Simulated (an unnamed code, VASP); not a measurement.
## Pt19Se35 (Sudovikovite) in two plane-wave programs

One calculation is typed for both programs; each brings its own data sets and cutoff. How far apart do they land? The structure shown is the end of the VASP relaxation below.

Calculated with the unnamed code; plane waves, with VASP 6.6.1 beside it; single point at PBEsol.

## 1. Starting point

The cell holds 54 atoms: 19 Pt and 35 Se. Its edges and angles: a = 11.264 Å, b = 11.264 Å, c = 9.731 Å, α = 90.0°, β = 90.0°, γ = 120.0°. It derives from PtSe2 (Sudovikovite). Nearest the centre at fractional (0.222, 0.111, 0.369): Pt19 at 0.33 Å, Pt2 at 2.47 Å, Pt8 at 2.47 Å, Pt10 at 2.47 Å, Se41 at 3.02 Å, Se37 at 3.02 Å, Se43 at 3.02 Å, Se38 at 3.26 Å.

## 2. VASP: relaxation, PBEsol

This run makes the geometry at which the two programs are then compared.

Lines of VASP's logs that name or quote its potential files are left out.

Contents of INCAR:

```
SYSTEM = Pt19Se35
PREC = Normal
ENCUT = 300
EDIFF = 1E-05
NELM = 120
ISMEAR = 1
SIGMA = 0.2
LREAL = Auto
ALGO = Fast
GGA = PS
NBANDS = 240
LASPH = .TRUE.
LORBIT = 11
LWAVE = .FALSE.
LCHARG = .TRUE.
KPAR = 4
NCORE = 2
IBRION = 2
NSW = 50
ISIF = 2
EDIFFG = -0.03
POTIM = 0.4
MAXMIX = 40
ISYM = 2
```

Contents of POSCAR:

```
Pt19Se35
1.0
   11.2639148874      0.0000000000      0.0000000000
   -5.6319574437      9.7548364386      0.0000000000
    0.0000000000      0.0000000000      9.7306612514
Pt Se
19 35
Direct
    0.0000000000      0.0000000000      0.0000000000
    0.0000000000      0.0000000000      0.5000000000
    0.0000000000      0.3333333300      0.0000000000
    0.0000000000      0.3333333300      0.5000000000
    0.0000000000      0.6666666700      0.0000000000
    0.0000000000      0.6666666700      0.5000000000
    0.3333333300      0.0000000000      0.0000000000
    0.3333333300      0.0000000000      0.5000000000
    0.3333333300      0.3333333300      0.0000000000
    0.3333333300      0.3333333300      0.5000000000
    0.3333333300      0.6666666700      0.0000000000
    0.3333333300      0.6666666700      0.5000000000
    0.6666666700      0.0000000000      0.0000000000
    0.6666666700      0.0000000000      0.5000000000
    0.6666666700      0.3333333300      0.0000000000
    0.6666666700      0.3333333300      0.5000000000
    0.6666666700      0.6666666700      0.0000000000
    0.6666666700      0.6666666700      0.5000000000
    0.2222222200      0.1111111100      0.3690942200
    0.2222222200      0.1111111100      0.8690942200
    0.2222222200      0.4444444400      0.3690942200
    0.2222222200      0.4444444400      0.8690942200
    0.2222222200      0.7777777800      0.3690942200
    0.2222222200      0.7777777800      0.8690942200
    0.5555555600      0.1111111100      0.3690942200
    0.5555555600      0.1111111100      0.8690942200
    0.5555555600      0.4444444400      0.3690942200
    0.5555555600      0.4444444400      0.8690942200
    0.5555555600      0.7777777800      0.3690942200
    0.5555555600      0.7777777800      0.8690942200
    0.8888888900      0.1111111100      0.3690942200
    0.8888888900      0.1111111100      0.8690942200
    0.8888888900      0.4444444400      0.3690942200
    0.8888888900      0.4444444400      0.8690942200
    0.8888888900      0.7777777800      0.3690942200
    0.8888888900      0.7777777800      0.8690942200
    0.1111111100      0.2222222200      0.1309057800
    0.1111111100      0.2222222200      0.6309057800
    0.1111111100      0.5555555600      0.1309057800
    0.1111111100      0.5555555600      0.6309057800
    0.1111111100      0.8888888900      0.1309057800
    0.1111111100      0.8888888900      0.6309057800
    0.4444444400      0.2222222200      0.1309057800
    0.4444444400      0.2222222200      0.6309057800
    0.4444444400      0.5555555600      0.1309057800
    0.4444444400      0.5555555600      0.6309057800
    0.4444444400      0.8888888900      0.1309057800
    0.4444444400      0.8888888900      0.6309057800
    0.7777777800      0.2222222200      0.1309057800
    0.7777777800      0.2222222200      0.6309057800
    0.7777777800      0.5555555600      0.1309057800
    0.7777777800      0.5555555600      0.6309057800
    0.7777777800      0.8888888900      0.1309057800
    0.7777777800      0.8888888900      0.6309057800
```

Contents of KPOINTS:

```
Automatic mesh
0
Gamma
3 3 3
0 0 0
```

Potentials, in the order of the species: Pt and Se (PBE family, release 64).

Run with:

```sh
> mpirun -np 8 vasp_std
```

Numbers of over 12 decimals in the logs are rounded to 6 here.

The log of the run:

```text
[banner, memory and clock lines left out]
running    8 mpi-ranks, on    1 nodes
[...]
|                                                                             |
|               ----> ADVICE to this user running VASP <----                  |
|                                                                             |
|     You enforced a specific xc type in the INCAR file but a different       |
|     [... a line on the potential file left out ...]
|     I HOPE YOU KNOW WHAT YOU ARE DOING!                                     |
|                                                                             |

 LDA part: xc-table for (Slater+PW92), standard interpolation
 POSCAR, INCAR and KPOINTS ok, starting setup
[...]
entering main loop
       N       E                     dE             d eps       ncg     rms          rms(c)
DAV:   1     0.175069088543E+04    0.17507E+04   -0.13202E+05  3368   0.962E+02
DAV:   2    -0.161435454173E+03   -0.19121E+04   -0.18293E+04  3992   0.227E+02
[...]
RMM:  14    -0.287985595148E+03   -0.99688E-05   -0.23359E-04  3491   0.205E-02    0.219E-02
RMM:  15    -0.287985592920E+03    0.22284E-05   -0.52121E-05  2650   0.100E-02
   1 F= -.28798559E+03 E0= -.28799528E+03  d E =-.287986E+03
[... from here on, the cycles between the ionic steps are left out ...]
   2 F= -.28818259E+03 E0= -.28819386E+03  d E =-.197001E+00
   3 F= -.28823565E+03 E0= -.28824790E+03  d E =-.250056E+00
  10 F= -.28846251E+03 E0= -.28847939E+03  d E =-.745370E-02
  11 F= -.28846421E+03 E0= -.28848121E+03  d E =-.915430E-02
  12 F= -.28846921E+03 E0= -.28848618E+03  d E =-.499428E-02
  13 F= -.28846942E+03 E0= -.28848639E+03  d E =-.521053E-02
  14 F= -.28846940E+03 E0= -.28848636E+03  d E =-.518632E-02
  15 F= -.28846947E+03 E0= -.28848644E+03  d E =-.525990E-02
  16 F= -.28846947E+03 E0= -.28848644E+03  d E =-.526120E-02
  17 F= -.28847049E+03 E0= -.28848745E+03  d E =-.101274E-02
  18 F= -.28847059E+03 E0= -.28848756E+03  d E =-.111927E-02
  19 F= -.28847058E+03 E0= -.28848754E+03  d E =-.110761E-02
  20 F= -.28847059E+03 E0= -.28848755E+03  d E =-.111770E-02
  21 F= -.28847129E+03 E0= -.28848837E+03  d E =-.697640E-03
  22 F= -.28847130E+03 E0= -.28848835E+03  d E =-.706530E-03
[...]
reached required accuracy - stopping structural energy minimisation
```

OUTCAR, selected parts (step 2):

```text
  Total       -5.3196955     -5.3196955     -3.3619967     -0.0000000      0.0000000      0.0000000
  in kB       -7.9716027     -7.9716027     -5.0379768     -0.0000000      0.0000000      0.0000000
  external PRESSURE =      -6.9937274 kB  Pullay stress =       0.0000000 kB

 POSITION                                       TOTAL-FORCE (eV/Angst)
 -----------------------------------------------------------------------------------
      0.00096      0.00055      0.01081        -0.008808     -0.005085     -0.003386
      0.01760      0.01016      4.81701        -0.003273     -0.001890     -0.003716
     -1.87106      3.24800      0.03348         0.007402     -0.004274     -0.003872
     -1.87323      3.24925      4.85620         0.002985     -0.001723     -0.003408
     -3.75464      6.51045      0.03348        -0.000000      0.008547     -0.003872
     -3.75464      6.50795      4.85620         0.000000      0.003446     -0.003408
      3.75368      0.00055      0.01081         0.008808     -0.005085     -0.003386
      3.73704      0.01016      4.81701         0.003273     -0.001890     -0.003716
      1.87732      3.25051      0.01081         0.000000      0.010171     -0.003386
      1.87732      3.23129      4.81701        -0.000000      0.003779     -0.003716
     -0.00359      6.50115      0.01047        -0.004083     -0.002357      0.005935
     -0.00032      6.50304      4.87305         0.006322      0.003650      0.005358
      7.50928      0.00414      0.01047        -0.000000      0.004715      0.005935
      7.50928      0.00037      4.87305        -0.000000     -0.007300      0.005358
[...]
-----------------------------------------------------------------------------------
    total drift:                               -0.000231     -0.000072     -0.069520

  FREE ENERGIE OF THE ION-ELECTRON SYSTEM (eV)
  ---------------------------------------------------
  free  energy   TOTEN  =      -288.4712971276 eV

  energy  without entropy=     -288.5224412349  energy(sigma->0) =     -288.48834516

 reached required accuracy - stopping structural energy minimisation

[... 2 further parts left out ...]
```

The gap is under twice the smearing width, so the edge states are partly filled and the run can't tell a small gap from a semimetal. Methfessel-Paxton smearing is not meant for a cell with a gap.

[end of part 1 of 2]

[Lines on the potential files, build, host, timing and source positions are cut from VASP's logs without a mark.]

[Logs are printed without paths, hosts, clocks, repeated set-up lines and the standing remarks that a program may print on its own settings, such as how far it seeks lower states.]

[Hosts, paths, dates, database ids (printed as entryN), source tags and the programs' standing remarks are cut or masked in the printed files.]
